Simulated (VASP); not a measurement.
# LaBi (Fm-3m) in VASP: relaxation of the atoms with r2SCAN

Aim: the relaxation of the atoms of LaBi with r2SCAN.

All numbers are computed with VASP 6.6.1; they aren't measurements. Logs are shortened: lines on timing, memory, paths and dates and some standing lists are left out, and cuts for length are marked.

## Step 1: The cell of the first run

It takes space group Fm-3m (No. 225, cubic). Conventional cell: a = 6.565 Å, b = 6.565 Å, c = 6.565 Å, α = 90.00°, β = 90.00°, γ = 90.00°. Within 4.3 Å of La (site symmetry m-3m) lie 6 Bi at 3.28 Å. Within 4.3 Å of Bi (site symmetry m-3m) lie 6 La at 3.28 Å.

## Step 2: Relaxation of the atoms, r2SCAN

The input, POSCAR:

```
LaBi
1.0
    0.0000000000      3.2825000000      3.2825000000
    3.2825000000      0.0000000000      3.2825000000
    3.2825000000      3.2825000000      0.0000000000
La Bi
1 1
Direct
    0.0000000000      0.0000000000      0.0000000000
    0.5000000000      0.5000000000      0.5000000000
```

The input, INCAR.step1:

```
SYSTEM = LaBi
PREC = Accurate
ENCUT = 520
ISMEAR = -1
SIGMA = 0.05
LREAL = .False.
LASPH = .True.
NELM = 100
GGA = PE
ALGO = Normal
EDIFF = 1E-4
LWAVE = .True.
LCHARG = .False.
```

The input, INCAR.step2:

```
SYSTEM = LaBi
PREC = Accurate
ENCUT = 520
EDIFF = 1E-6
ISMEAR = -1
SIGMA = 0.05
LREAL = .False.
LASPH = .True.
NELM = 100
ALGO = Normal
ISIF = 2
LWAVE = .False.
LCHARG = .False.
METAGGA = R2SCAN
LMIXTAU = .True.
IBRION = 2
NSW = 50
EDIFFG = -0.01
ISTART = 1
```

The input, KPOINTS:

```
Automatic mesh
0
Gamma
  10 10 10
  0 0 0
```

Potentials or basis: VASP PAW PBE potentials, release 64 (La, Bi_d).

On the command line:

```sh
> cat potpaw_PBE.64/La/POTCAR potpaw_PBE.64/Bi_d/POTCAR > POTCAR
> cp INCAR.step1 INCAR
> mpirun -np 1 vasp_std > vasp.out
> cp INCAR.step2 INCAR
> mpirun -np 1 vasp_std > vasp.out
```

OUTCAR:

```text
SYSTEM = LaBi
   PREC = Accurate
   ENCUT = 520
   EDIFF = 1E-6
   ISMEAR = -1
   LREAL = .False.
   LASPH = .True.
   NELM = 100
   ISIF = 2
   METAGGA = R2SCAN
   IBRION = 2
   NSW = 50
   EDIFFG = -0.01
   ISTART = 1

 ion  position               nearest neighbor table
   1  0.000  0.000  0.000-   2 3.28   2 3.28   2 3.28   2 3.28   2 3.28   2 3.28
   2  0.500  0.500  0.500-   1 3.28   1 3.28   1 3.28   1 3.28   1 3.28   1 3.28

  LATTYP: Found a face centered cubic cell.
 ALAT       =     6.5650000000

  Lattice vectors:

 A1 = (   0.0000000000,   3.2825000000,   3.2825000000)
 A2 = (   3.2825000000,   0.0000000000,   3.2825000000)
 A3 = (   3.2825000000,   3.2825000000,   0.0000000000)

Analysis of symmetry for initial positions (statically):
=====================================================================
 Subroutine PRICEL returns:
 Original cell was already a primitive cell.

 Routine SETGRP: Setting up the symmetry group for a
 face centered cubic supercell.

 Subroutine GETGRP returns: Found 48 space group operations
 (whereof 48 operations were pure point group operations)
 out of a pool of 48 trial point group operations.

The static configuration has the point symmetry O_h .

Analysis of symmetry for dynamics (positions and initial velocities):
=====================================================================
 Subroutine PRICEL returns:
 Original cell was already a primitive cell.

 Routine SETGRP: Setting up the symmetry group for a
 face centered cubic supercell.

 Subroutine GETGRP returns: Found 48 space group operations
 (whereof 48 operations were pure point group operations)
 out of a pool of 48 trial point group operations.

The dynamic configuration has the point symmetry O_h .

 Subroutine INISYM returns: Found 48 space group operations
 (whereof 48 operations are pure point group operations),
 and found     1 'primitive' translations

----------------------------------------------------------------------------------------

                                     Primitive cell

  volume of cell :      70.7366

  direct lattice vectors                    reciprocal lattice vectors
     0.000000000  3.282500000  3.282500000    -0.152322925  0.152322925  0.152322925
     3.282500000  0.000000000  3.282500000     0.152322925 -0.152322925  0.152322925
     3.282500000  3.282500000  0.000000000     0.152322925  0.152322925 -0.152322925

  length of vectors
     4.642156018  4.642156018  4.642156018     0.263831045  0.263831045  0.263831045

  position of ions in fractional coordinates (direct lattice)
     0.000000000  0.000000000  0.000000000
     0.500000000  0.500000000  0.500000000

  ion indices of the primitive-cell ions
   primitive index   ion index
                 1           1
                 2           2

----------------------------------------------------------------------------------------

 KPOINTS: Automatic mesh

Automatic generation of k-mesh.
 Grid dimensions read from file:
 generate k-points for:   10   10   10

 Generating k-lattice:

  Cartesian coordinates                     Fractional coordinates (reciprocal lattice)
    -0.015232292  0.015232292  0.015232292     0.100000000  0.000000000  0.000000000
     0.015232292 -0.015232292  0.015232292     0.000000000  0.100000000  0.000000000
     0.015232292  0.015232292 -0.015232292     0.000000000  0.000000000  0.100000000

  Length of vectors
     0.026383104  0.026383104  0.026383104

  Shift w.r.t. Gamma in fractional coordinates (k-lattice)
     0.000000000  0.000000000  0.000000000

 Subroutine IBZKPT returns following result:
 ===========================================

 Found     47 irreducible k-points:

 Following reciprocal coordinates:
            Coordinates               Weight
  0.000000  0.000000  0.000000      1.000000
  0.100000  0.000000  0.000000      8.000000
  0.200000  0.000000  0.000000      8.000000
  0.300000  0.000000  0.000000      8.000000
  0.400000  0.000000  0.000000      8.000000
  0.500000  0.000000  0.000000      4.000000
[... 16 lines left out ...]
  0.300000  0.300000  0.000000      6.000000
  0.400000  0.300000  0.000000     24.000000
 [... further k-points ...]
   k-points           NKPTS =     47   k-points in BZ     NKDIM =     47   number of bands    NBANDS=     17
   number of dos      NEDOS =    301   number of ions     NIONS =      2
   total plane-waves  NPLWV =  46656
   dimension x,y,z NGX =    36 NGY =   36 NGZ =   36
   dimension x,y,z NGXF=    72 NGYF=   72 NGZF=   72
   ions per type =               1   1
   NGX,Y,Z   is equivalent  to a cutoff of  12.89, 12.89, 12.89 a.u.
   NGXF,Y,Z  is equivalent  to a cutoff of  25.78, 25.78, 25.78 a.u.
 SYSTEM =  LaBi
   PREC   = accura    normal or accurate (medium, high low for compatibility)
   ISTART =      1    job   : 0-new  1-cont  2-samecut
   ICHARG =      0    charge: 1-file 2-atom 10-const
   ISPIN  =      1    spin polarized calculation?
   LNONCOLLINEAR =      F non collinear calculations
   LSORBIT =      F    spin-orbit coupling
   LASPH  =      T    aspherical Exc in radial PAW
   ENCUT  =  520.0 eV  38.22 Ry    6.18 a.u.   8.63  8.63  8.63*2*pi/ulx,y,z
   NELM   =    100;   NELMIN=  2; NELMDL=  0     # of ELM steps
   EDIFF  = 0.1E-05   stopping-criterion for ELM
   LREAL  =      F    real-space projection
   EDIFFG = -.1E-01   stopping-criterion for IOM
   NSW    =     50    number of steps for IOM
   IBRION =      2    ionic relax: 0-MD 1-quasi-New 2-CG
   NFREE  =      1    steps in history (QN), initial steepest desc. (CG)
   ISIF   =      2    stress and relaxation
   ISYM   =      2    0-nonsym 1-usesym 2-fastsym
   POTIM  = 0.5000    time-step for ionic-motion
   TEBEG  =    0.0;   TEEND  =   0.0 temperature during run
   PSTRESS=    0.0 pullay stress
   NELECT =      26.0000    total number of electrons
   NUPDOWN=      -1.0000    fix difference up-down
   EMIN   =  10.00;   EMAX   =-10.00  energy-range for DOS
   EFERMI =   0.00;   METHOD = LEGACY
   ISMEAR =    -1;   SIGMA  =   0.05  broadening in eV -4-tet -1-fermi 0-gaus
   EFERMI_NEDOS =   21; number of points for ismear=-14 and -15
   IALGO  =     38    algorithm
   IMIX   =      4    mixing-type and parameters
     AMIX     =   0.40;   BMIX     =  1.00
     AMIX_MAG =   1.60;   BMIX_MAG =  1.00
  volume/ion in A,a.u.               =      35.37       238.68
  Fermi-wavevector in a.u.,A,eV,Ry     =   1.172694  2.216070 18.710871  1.375210
  Thomas-Fermi vector in A             =   2.309118
   LORBIT       =      0    0 simple, 1 ext, 2 COOP (PROOUT), +10 PAW based schemes
   METAGGA = R2SCAN    functional components
   LHFCALC =     F    Hartree Fock is set to
   AEXX    =    0.0000 exact exchange contribution
   IVDW    =     0    specifies the selected vdW correction
   LEPSILON=     F    determine dielectric tensor
   LRPA    =     F    only Hartree local field effects (RPA)
 conjugate gradient relaxation of ions
 non-spin polarized calculation
  energy-cutoff  :      520.00
  volume of cell :       70.74
 maximum number of plane-waves:      1924
   NGX = 17   NGY = 17   NGZ = 17

 number of electron      25.9999995 magnetization

 Free energy of the ion-electron system (eV)
  ---------------------------------------------------
  ext. energy  EPLUGINS =         0.00000000
  ---------------------------------------------------
  free energy    TOTEN  =       -90.86482573 eV

  energy without entropy =      -90.86340123  energy(sigma->0) =      -90.86411348

 E-fermi :   6.9928     XC(G=0): -10.1714

 val. band max:        6.9843598743   @ k =   0.4000   0.4000   0.0000
 cond. band min:       7.1663442063   @ k =   0.0000   0.0000   0.0000
 fundamental gap:      0.1819843320
 Fermi energy:         6.9927512475

 k-point     1 :       0.0000    0.0000    0.0000
  band No.  band energies     occupation
      1     -26.9757      2.00000
      2     -15.2726      2.00000
      3     -15.2726      2.00000
      4     -15.2146      2.00000
      5     -15.2146      2.00000
      6     -15.2146      2.00000
[... 9 lines left out ...]
     16       8.3938      0.00000
     17       9.1137      0.00000

 k-point     2 :       0.1000    0.0000    0.0000
  band No.  band energies     occupation
      1     -26.9740      2.00000
      2     -15.2748      2.00000
      3     -15.2748      2.00000
      4     -15.2146      2.00000
      5     -15.2140      2.00000
      6     -15.2140      2.00000
[... 9 lines left out ...]
     16       8.5131      0.00000
     17       9.2149      0.00000

 k-point     3 :       0.2000    0.0000    0.0000
  band No.  band energies     occupation
      1     -26.9695      2.00000
      2     -15.2808      2.00000
      3     -15.2808      2.00000
      4     -15.2146      2.00000
      5     -15.2122      2.00000
      6     -15.2122      2.00000
[... 9 lines left out ...]
     16       8.7727      0.00000
     17       9.3641      0.00000

 k-point     4 :       0.3000    0.0000    0.0000
  band No.  band energies     occupation
      1     -26.9640      2.00000
      2     -15.2883      2.00000
      3     -15.2883      2.00000
      4     -15.2146      2.00000
      5     -15.2099      2.00000
      6     -15.2099      2.00000
[... 9 lines left out ...]
     16       9.0542      0.00000
     17       9.4111      0.00000

 k-point     5 :       0.4000    0.0000    0.0000
  band No.  band energies     occupation
      1     -26.9595      2.00000
      2     -15.2945      2.00000
      3     -15.2945      2.00000
      4     -15.2147      2.00000
      5     -15.2079      2.00000
      6     -15.2079      2.00000
[... 9 lines left out ...]
     16       9.2104      0.00000
     17       9.4240      0.00000

 k-point     6 :       0.5000    0.0000    0.0000
  band No.  band energies     occupation
      1     -26.9578      2.00000
      2     -15.2968      2.00000
      3     -15.2968      2.00000
      4     -15.2147      2.00000
      5     -15.2072      2.00000
      6     -15.2072      2.00000
[... 9 lines left out ...]
     16       9.2496      0.00000
     17       9.4297      0.00000

 k-point     7 :       0.1000    0.1000    0.0000
  band No.  band energies     occupation
      1     -26.9734      2.00000
      2     -15.2783      2.00000
      3     -15.2720      2.00000
      4     -15.2150      2.00000
      5     -15.2135      2.00000
      6     -15.2135      2.00000
[... 9 lines left out ...]
     16       8.7197      0.00000
     17       9.1518      0.00000

 k-point     8 :       0.2000    0.1000    0.0000
  band No.  band energies     occupation
      1     -26.9700      2.00000
      2     -15.2839      2.00000
      3     -15.2739      2.00000
      4     -15.2152      2.00000
      5     -15.2122      2.00000
      6     -15.2119      2.00000
[... 9 lines left out ...]
     16       8.9384      0.00000
     17       9.3332      0.00000
[... 203 lines left out ...]
      1     -26.9570      2.00000
      2     -15.2863      2.00000
      3     -15.2834      2.00000
      4     -15.2140      2.00000
      5     -15.2075      2.00000
      6     -15.2053      2.00000
[... 9 lines left out ...]
     16       9.2620      0.00000
     17       9.3880      0.00000

 k-point    20 :      -0.4000    0.2000    0.0000
  band No.  band energies     occupation
      1     -26.9565      2.00000
      2     -15.2929      2.00000
      3     -15.2805      2.00000
      4     -15.2124      2.00000
      5     -15.2082      2.00000
      6     -15.2058      2.00000
[... 9 lines left out ...]
     16       9.2004      0.00000
     17       9.3845      0.00000

 k-point    21 :      -0.3000    0.2000    0.0000
  band No.  band energies     occupation
      1     -26.9586      2.00000
      2     -15.2959      2.00000
      3     -15.2783      2.00000
      4     -15.2123      2.00000
      5     -15.2089      2.00000
      6     -15.2075      2.00000
[... 9 lines left out ...]
     16       9.2144      0.00000
     17       9.3434      0.00000

 k-point    22 :      -0.2000    0.2000    0.0000
  band No.  band energies     occupation
      1     -26.9625      2.00000
      2     -15.2942      2.00000
      3     -15.2774      2.00000
      4     -15.2135      2.00000
      5     -15.2097      2.00000
      6     -15.2095      2.00000
[... 9 lines left out ...]
     16       9.2465      0.00000
     17       9.2934      0.00000

 k-point    23 :       0.3000    0.3000    0.0000
  band No.  band energies     occupation
      1     -26.9616      2.00000
      2     -15.2819      2.00000
      3     -15.2687      2.00000
      4     -15.2176      2.00000
      5     -15.2064      2.00000
      6     -15.2064      2.00000
[... 9 lines left out ...]
     16       9.2968      0.00000
     17       9.3192      0.00000

 k-point    24 :       0.4000    0.3000    0.0000
  band No.  band energies     occupation
      1     -26.9587      2.00000
      2     -15.2758      2.00000
      3     -15.2706      2.00000
      4     -15.2176      2.00000
      5     -15.2048      2.00000
      6     -15.2044      2.00000
[... 9 lines left out ...]
     16       9.3044      0.00000
     17       9.3434      0.00000

 [... further k-points ...]

------------------------ aborting loop because EDIFF is reached ----------------------------------------

  FORCE on cell =-STRESS in cart. coord.  units (eV):
  Direction    XX          YY          ZZ          XY          YZ          ZX
  --------------------------------------------------------------------------------------
  -------------------------------------------------------------------------------------
  Total        1.0171516      1.0171516      1.0171516     -0.0000000      0.0000000     -0.0000000
  in kB       23.0383859     23.0383859     23.0383859     -0.0000000      0.0000000     -0.0000000
  external PRESSURE =      23.0383859 kB  Pullay stress =       0.0000000 kB

 VOLUME and BASIS-vectors are now :
 -----------------------------------------------------------------------------
  energy-cutoff  :      520.00
  volume of cell :       70.74
      direct lattice vectors                 reciprocal lattice vectors
     0.000000000  3.282500000  3.282500000    -0.152322925  0.152322925  0.152322925
     3.282500000  0.000000000  3.282500000     0.152322925 -0.152322925  0.152322925
     3.282500000  3.282500000  0.000000000     0.152322925  0.152322925 -0.152322925

 POSITION                                       TOTAL-FORCE (eV/Angst)
 -----------------------------------------------------------------------------------
      0.00000      0.00000      0.00000        -0.000000      0.000000      0.000000
      3.28250      3.28250      3.28250         0.000000     -0.000000     -0.000000
 -----------------------------------------------------------------------------------
    total drift:                               -0.000000     -0.000000      0.000000

  FREE ENERGIE OF THE ION-ELECTRON SYSTEM (eV)
  ---------------------------------------------------
  free  energy   TOTEN  =       -90.8648257253 eV

  energy  without entropy=      -90.8634012314  energy(sigma->0) =      -90.86411348

 reached required accuracy - stopping structural energy minimisation
```

Run time: 7.2 min. Hardware: 1 thread of Oxide Virtual Turin-like, shared host; peak memory 0.24 GiB.

Results:

* Free energy: -90.8648 eV
* Pressure after relaxing: 2.3 GPa
* Band gap on the k mesh: zero (bands 13 and 14 overlap by 0.28 eV)

Final structure:
```
La Bi
1.0
     0.00000    3.28250    3.28250
     3.28250    0.00000    3.28250
     3.28250    3.28250    0.00000
La Bi
1 1
Direct
  0.00000 0.00000 0.00000
  0.50000 0.50000 0.50000
```

Levels at points of the mesh, in eV from the Fermi level:
```tsv
k point	band 9	band 10	band 11	band 12	band 13	band 14	band 15	band 16	band 17
(0.00, 0.00, 0.00)	-17.17	-10.96	0.17	0.17	0.17	1.40	1.40	1.40	2.12
(0.50, 0.00, 0.00)	-17.13	-9.85	-3.46	-1.85	-1.85	2.02	2.26	2.26	2.44
(0.50, 0.50, 0.00)	-17.26	-10.52	-1.80	-0.43	-0.43	-0.10	2.30	2.32	2.37
```

Caveat: the relaxation stopped at its first step, so nothing moved; the PAW data sets were made with another functional, which shifts forces and pressure a little; spin-orbit coupling is left out, which moves the levels of the heavy elements.

The gap in the log of VASP goes by the Fermi energy; the results here count the filled bands.